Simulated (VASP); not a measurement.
# TaCuN2 (R-3m) in VASP: notebook

The runs below take TaCuN2 through relaxation of cell and atoms, single point, with PBEsol.

Program: VASP 6.6.1. These are calculated values, not measurements. Logs are shortened: lines on timing, memory, paths and dates and some standing lists are left out, and cuts for length are marked.

## (1) The cell of the first run

The structure is trigonal, space group R-3m (No. 166). Conventional cell: a = 3.122 Å, b = 3.122 Å, c = 17.345 Å, α = 90.00°, β = 90.00°, γ = 120.00°. Within 2.8 Å of Ta (site symmetry -3m) lie 6 N at 2.09 Å. Within 2.4 Å of Cu (site symmetry -3m) lie 2 N at 1.83 Å. Within 2.4 Å of N (site symmetry 3m) lie 1 Cu at 1.83 Å and 3 Ta at 2.09 Å.

## (2) Relaxation of cell and atoms, PBEsol

The input, INCAR:

```
  PREC = Accurate
  ENCUT = 600
  EDIFF = 1E-6
  ISMEAR = 0
  SIGMA = 0.02
  LREAL = F
  LASPH = T
  NELM = 80
  ALGO = Normal
  ISIF = 3
  LWAVE = F
  LCHARG = F
  GGA = PS
  IBRION = 2
  NSW = 100
  EDIFFG = -0.005
```

The input, KPOINTS:

```
Automatic mesh
0
Gamma
  12 12 12
```

The input, POSCAR:

```
TaCuN2
1.0
    1.5611251520      0.9013160267      5.7815458650
   -1.5611251520      0.9013160267      5.7815458650
    0.0000000000     -1.8026320534      5.7815458650
Ta Cu N
1 1 2
Direct
    0.5000000000      0.5000000000      0.5000000000
    0.0000000000      0.0000000000      0.0000000000
    0.1056126282      0.1056126282      0.1056126282
    0.8943873718      0.8943873718      0.8943873718
```

Potentials or basis: VASP PAW PBE potentials, release 64 (Ta_pv, Cu, N).

Started as:

```sh
$ cat potpaw_PBE.64/Ta_pv/POTCAR potpaw_PBE.64/Cu/POTCAR potpaw_PBE.64/N/POTCAR > POTCAR
$ mpirun -np 1 vasp_std > vasp.out
```

OUTCAR:

```text
PREC = Accurate
   ENCUT = 600
   EDIFF = 1E-6
   ISMEAR = 0
   LREAL = F
   LASPH = T
   NELM = 80
   ISIF = 3
   GGA = PS
   IBRION = 2
   NSW = 100
   EDIFFG = -0.005

 ion  position               nearest neighbor table
   1  0.500  0.500  0.500-   3 2.09   4 2.09   3 2.09   3 2.09   4 2.09   4 2.09
   2  0.000  0.000  0.000-   3 1.83   4 1.83
   3  0.106  0.106  0.106-   2 1.83   1 2.09   1 2.09   1 2.09
   4  0.894  0.894  0.894-   2 1.83   1 2.09   1 2.09   1 2.09

  LATTYP: Found a trigonal (rhomboedric) cell.
 ALAT       =     6.0560510986
 COS(alpha) =     0.8670995732

  Lattice vectors:

 A1 = (   1.5611251520,   0.9013160267,   5.7815458650)
 A2 = (  -1.5611251520,   0.9013160267,   5.7815458650)
 A3 = (   0.0000000000,  -1.8026320534,   5.7815458650)

Analysis of symmetry for initial positions (statically):
=====================================================================
 Subroutine PRICEL returns:
 Original cell was already a primitive cell.

 Routine SETGRP: Setting up the symmetry group for a
 trigonal (rhombohedral) supercell.

 Subroutine GETGRP returns: Found 12 space group operations
 (whereof 12 operations were pure point group operations)
 out of a pool of 12 trial point group operations.

The static configuration has the point symmetry D_3d.

Analysis of symmetry for dynamics (positions and initial velocities):
=====================================================================
 Subroutine PRICEL returns:
 Original cell was already a primitive cell.

 Routine SETGRP: Setting up the symmetry group for a
 trigonal (rhombohedral) supercell.

 Subroutine GETGRP returns: Found 12 space group operations
 (whereof 12 operations were pure point group operations)
 out of a pool of 12 trial point group operations.

The dynamic configuration has the point symmetry D_3d.

 Subroutine INISYM returns: Found 12 space group operations
 (whereof 12 operations are pure point group operations),
 and found     1 'primitive' translations

----------------------------------------------------------------------------------------

                                     Primitive cell

  volume of cell :      48.8101

  direct lattice vectors                    reciprocal lattice vectors
     1.561125152  0.901316027  5.781545865     0.320281817  0.184914793  0.057654707
    -1.561125152  0.901316027  5.781545865    -0.320281817  0.184914793  0.057654707
     0.000000000 -1.802632053  5.781545865     0.000000000 -0.369829586  0.057654707

  length of vectors
     6.056051099  6.056051099  6.056051099     0.374296658  0.374296658  0.374296658

  position of ions in fractional coordinates (direct lattice)
     0.500000000  0.500000000  0.500000000
     0.000000000  0.000000000  0.000000000
     0.105612628  0.105612628  0.105612628
     0.894387372  0.894387372  0.894387372

  ion indices of the primitive-cell ions
   primitive index   ion index
                 1           1
                 2           2
                 3           3
                 4           4

----------------------------------------------------------------------------------------

 KPOINTS: Automatic mesh

Automatic generation of k-mesh.
 Grid dimensions read from file:
 generate k-points for:   12   12   12

 Generating k-lattice:

  Cartesian coordinates                     Fractional coordinates (reciprocal lattice)
     0.026690151  0.015409566  0.004804559     0.083333333  0.000000000  0.000000000
    -0.026690151  0.015409566  0.004804559     0.000000000  0.083333333  0.000000000
     0.000000000 -0.030819132  0.004804559     0.000000000  0.000000000  0.083333333

  Length of vectors
     0.031191388  0.031191388  0.031191388

  Shift w.r.t. Gamma in fractional coordinates (k-lattice)
     0.000000000  0.000000000  0.000000000

 Subroutine IBZKPT returns following result:
 ===========================================

 Found    189 irreducible k-points:

 Following reciprocal coordinates:
            Coordinates               Weight
  0.000000  0.000000  0.000000      1.000000
  0.083333  0.000000  0.000000      6.000000
  0.166667  0.000000  0.000000      6.000000
  0.250000  0.000000 -0.000000      6.000000
  0.333333  0.000000  0.000000      6.000000
  0.416667 -0.000000  0.000000      6.000000
[... 16 lines left out ...]
  0.500000  0.166667  0.000000     12.000000
 -0.416667  0.166667  0.000000     12.000000
 [... further k-points ...]
   k-points           NKPTS =    189   k-points in BZ     NKDIM =    189   number of bands    NBANDS=     20
   number of dos      NEDOS =    301   number of ions     NIONS =      4
   total plane-waves  NPLWV = 110592
   dimension x,y,z NGX =    48 NGY =   48 NGZ =   48
   dimension x,y,z NGXF=    96 NGYF=   96 NGZF=   96
   ions per type =               1   1   2
   NGX,Y,Z   is equivalent  to a cutoff of  13.18, 13.18, 13.18 a.u.
   NGXF,Y,Z  is equivalent  to a cutoff of  26.35, 26.35, 26.35 a.u.
 SYSTEM =  unknown system
   PREC   = accura    normal or accurate (medium, high low for compatibility)
   ISTART =      0    job   : 0-new  1-cont  2-samecut
   ICHARG =      2    charge: 1-file 2-atom 10-const
   ISPIN  =      1    spin polarized calculation?
   LNONCOLLINEAR =      F non collinear calculations
   LSORBIT =      F    spin-orbit coupling
   LASPH  =      T    aspherical Exc in radial PAW
   ENCUT  =  600.0 eV  44.10 Ry    6.64 a.u.  12.10 12.10 12.10*2*pi/ulx,y,z
   NELM   =     80;   NELMIN=  2; NELMDL= -5     # of ELM steps
   EDIFF  = 0.1E-05   stopping-criterion for ELM
   LREAL  =      F    real-space projection
   EDIFFG = -.5E-02   stopping-criterion for IOM
   NSW    =    100    number of steps for IOM
   IBRION =      2    ionic relax: 0-MD 1-quasi-New 2-CG
   NFREE  =      1    steps in history (QN), initial steepest desc. (CG)
   ISIF   =      3    stress and relaxation
   ISYM   =      2    0-nonsym 1-usesym 2-fastsym
   POTIM  = 0.5000    time-step for ionic-motion
   TEBEG  =    0.0;   TEEND  =   0.0 temperature during run
   PSTRESS=    0.0 pullay stress
   NELECT =      32.0000    total number of electrons
   NUPDOWN=      -1.0000    fix difference up-down
   EMIN   =  10.00;   EMAX   =-10.00  energy-range for DOS
   EFERMI =   0.00;   METHOD = LEGACY
   ISMEAR =     0;   SIGMA  =   0.02  broadening in eV -4-tet -1-fermi 0-gaus
   EFERMI_NEDOS =   21; number of points for ismear=-14 and -15
   IALGO  =     38    algorithm
   IMIX   =      4    mixing-type and parameters
     AMIX     =   0.40;   BMIX     =  1.00
     AMIX_MAG =   1.60;   BMIX_MAG =  1.00
  volume/ion in A,a.u.               =      12.20        82.35
  Fermi-wavevector in a.u.,A,eV,Ry     =   1.422181  2.687532 27.519119  2.022598
  Thomas-Fermi vector in A             =   2.542912
   LORBIT       =      0    0 simple, 1 ext, 2 COOP (PROOUT), +10 PAW based schemes
   GGA     = PS    functional components
   LHFCALC =     F    Hartree Fock is set to
   AEXX    =    0.0000 exact exchange contribution
   IVDW    =     0    specifies the selected vdW correction
   LEPSILON=     F    determine dielectric tensor
   LRPA    =     F    only Hartree local field effects (RPA)
 conjugate gradient relaxation of ions
 non-spin polarized calculation
 Gauss-broadening in eV      SIGMA  =   0.02
  energy-cutoff  :      600.00
  volume of cell :       48.81
 maximum number of plane-waves:      1652
   NGX = 25   NGY = 25   NGZ = 25

--------------------------------------- Ionic step        1  -------------------------------------------

 number of electron      31.9999998 magnetization

 Free energy of the ion-electron system (eV)
  ---------------------------------------------------
  ext. energy  EPLUGINS =         0.00000000
  ---------------------------------------------------
  free energy    TOTEN  =       -36.48919764 eV

  energy without entropy =      -36.48919764  energy(sigma->0) =      -36.48919764

------------------------ aborting loop because EDIFF is reached ----------------------------------------

  FORCE on cell =-STRESS in cart. coord.  units (eV):
  Direction    XX          YY          ZZ          XY          YZ          ZX
  --------------------------------------------------------------------------------------
  -------------------------------------------------------------------------------------
  Total        0.0931836      0.0931836      0.2465013      0.0000000      0.0000000      0.0000000
  in kB        3.0587237      3.0587237      8.0913279      0.0000000      0.0000000      0.0000000
  external PRESSURE =       4.7362584 kB  Pullay stress =       0.0000000 kB
[... 95 lines left out ...]
  FREE ENERGIE OF THE ION-ELECTRON SYSTEM (eV)
  ---------------------------------------------------
  free  energy   TOTEN  =       -36.4894472971 eV

  energy  without entropy=      -36.4894472971  energy(sigma->0) =      -36.48944730

[... ionic steps 4 to 15 ...]

--------------------------------------- Ionic step       16  -------------------------------------------

 number of electron      31.9999999 magnetization

------------------------ aborting loop because EDIFF is reached ----------------------------------------

  FORCE on cell =-STRESS in cart. coord.  units (eV):
  Direction    XX          YY          ZZ          XY          YZ          ZX
  --------------------------------------------------------------------------------------
  -------------------------------------------------------------------------------------
  Total       -0.0224224     -0.0224224     -0.0253144      0.0000000      0.0000000      0.0000000
  in kB       -0.7344660     -0.7344660     -0.8291971      0.0000000      0.0000000      0.0000000
  external PRESSURE =      -0.7660430 kB  Pullay stress =       0.0000000 kB
[... 61 lines left out ...]
  energy  without entropy=      -36.4894663515  energy(sigma->0) =      -36.48946635

--------------------------------------- Ionic step       18  -------------------------------------------

 number of electron      31.9999999 magnetization

 Free energy of the ion-electron system (eV)
  ---------------------------------------------------
  ext. energy  EPLUGINS =         0.00000000
  ---------------------------------------------------
  free energy    TOTEN  =       -36.48946680 eV

  energy without entropy =      -36.48946680  energy(sigma->0) =      -36.48946680

 E-fermi :   5.3304     XC(G=0): -11.8226

 val. band max:        5.1608986907   @ k =   0.5000   0.5000   0.5000
 cond. band min:       5.5315876706   @ k =   0.5000   0.0000  -0.0000
 fundamental gap:      0.3706889799
 Fermi energy:         5.3304146537

 k-point     1 :       0.0000    0.0000    0.0000
  band No.  band energies     occupation
      1     -30.2480      2.00000
      2     -29.9155      2.00000
      3     -29.9155      2.00000
      4     -11.2128      2.00000
      5      -8.3977      2.00000
      6      -2.6851      2.00000
[... 12 lines left out ...]
     19       6.6308      0.00000
[... 513 lines left out ...]
      4      -9.4652      2.00000
      5      -8.7575      2.00000
      6      -1.4374      2.00000
[... 12 lines left out ...]
     19       8.4807      0.00000
     20       9.2812      0.00000

 [... further k-points ...]

------------------------ aborting loop because EDIFF is reached ----------------------------------------

  FORCE on cell =-STRESS in cart. coord.  units (eV):
  Direction    XX          YY          ZZ          XY          YZ          ZX
  --------------------------------------------------------------------------------------
  -------------------------------------------------------------------------------------
  Total       -0.0012622     -0.0012622     -0.0019016      0.0000000      0.0000000      0.0000000
  in kB       -0.0413555     -0.0413555     -0.0623044      0.0000000      0.0000000      0.0000000
  external PRESSURE =      -0.0483384 kB  Pullay stress =       0.0000000 kB
[... 19 lines left out ...]
  FREE ENERGIE OF THE ION-ELECTRON SYSTEM (eV)
  ---------------------------------------------------
  free  energy   TOTEN  =       -36.4894668010 eV

  energy  without entropy=      -36.4894668010  energy(sigma->0) =      -36.48946680

 reached required accuracy - stopping structural energy minimisation
```

Run time: 35 min. Hardware: 1 thread of Intel Xeon 6975P-C (Granite Rapids), shared host; peak memory 0.53 GiB.

What came out:

```yaml
Free_energy: -36.4895 eV
Relaxed_volume: 12.22 Å³/atom
Relaxed_cell: a = 6.065 Å, b = 6.065 Å, c = 6.065 Å, α = 29.83°, β = 29.83°, γ = 29.83°
Space_group_after_relaxing_to_0.1_Å: R-3m (No. 166)
Energy_gained_by_relaxing: 0.1 meV/atom
Ionic_steps: 18
Pressure_after_relaxing: 0.0 GPa
Band_gap_on_the_k_mesh: 0.37 eV (least direct gap 0.77 eV)
```

Forces on the atoms (eV/Å):
```
Ta   0.000  0.000  0.000
Cu   0.000  0.000  0.000
N    0.000  0.000  0.003
N    0.000  0.000 -0.003
```

The path:
```tsv
step	energy change (eV)	largest force (eV/Å)	pressure (GPa)	volume (Å³)
1	0.0000	0.0337	0.47	48.81
2	0.0002	0.0326	-0.83	49.07
3	-0.0002	0.0027	-0.14	48.92
4	-0.0002	0.0060	-0.01	48.91
5	-0.0002	0.0045	-0.01	48.92
6	-0.0002	0.0036	-0.04	48.92
7	-0.0003	0.0090	0.00	48.90
8	-0.0003	0.0085	0.02	48.90
9	-0.0003	0.0126	-0.22	48.90
10	-0.0003	0.0090	0.15	48.90
11	-0.0003	0.0109	-0.04	48.90
12	-0.0003	0.0038	0.08	48.88
13	-0.0003	0.0080	0.06	48.89
14	-0.0003	0.0072	0.06	48.89
15	-0.0003	0.0010	0.10	48.89
16	-0.0003	0.0085	-0.08	48.91
17	-0.0003	0.0051	-0.06	48.90
18	-0.0003	0.0030	0.00	48.90
```

Final structure:
```cif
data_structure
_symmetry_space_group_name_H-M 'P 1'
_symmetry_Int_Tables_number 1
_cell_length_a 6.0654
_cell_length_b 6.0654
_cell_length_c 6.0654
_cell_angle_alpha 29.831
_cell_angle_beta 29.831
_cell_angle_gamma 29.831
_cell_volume 48.90
loop_
_atom_site_label
_atom_site_type_symbol
_atom_site_fract_x
_atom_site_fract_y
_atom_site_fract_z
_atom_site_occupancy
Ta1 Ta 0.50000 0.50000 0.50000 1
Cu1 Cu 0.00000 0.00000 0.00000 1
N1 N 0.10554 0.10554 0.10554 1
N2 N 0.89446 0.89446 0.89446 1
```

Levels at points of the mesh, in eV from the valence-band top:
| k point | band 12 | band 13 | band 14 | band 15 | band 16 | band 17 | band 18 | band 19 | band 20 |
| --- | --- | --- | --- | --- | --- | --- | --- | --- | --- |
| (0.00, 0.00, 0.00) | -2.04 | -1.87 | -1.87 | -1.05 | -1.05 | 1.22 | 1.22 | 1.47 | 4.36 |
| (0.50, 0.00, 0.00) | -2.58 | -1.54 | -1.06 | -0.63 | -0.40 | 0.37 | 3.21 | 3.46 | 3.81 |
| (0.50, 0.50, 0.00) | -2.10 | -2.05 | -1.66 | -1.54 | -0.96 | 1.17 | 3.27 | 3.37 | 3.47 |
| (0.50, 0.50, 0.50) | -2.79 | -2.03 | -2.03 | 0.00 | 0.00 | 1.15 | 1.15 | 2.91 | 4.70 |

Caveat: the PAW data sets were made with another functional, which shifts forces and pressure a little; spin-orbit coupling is left out, which moves the levels of the heavy elements. A k mesh can miss the band edges.

(Continued in part 2 of 2.)
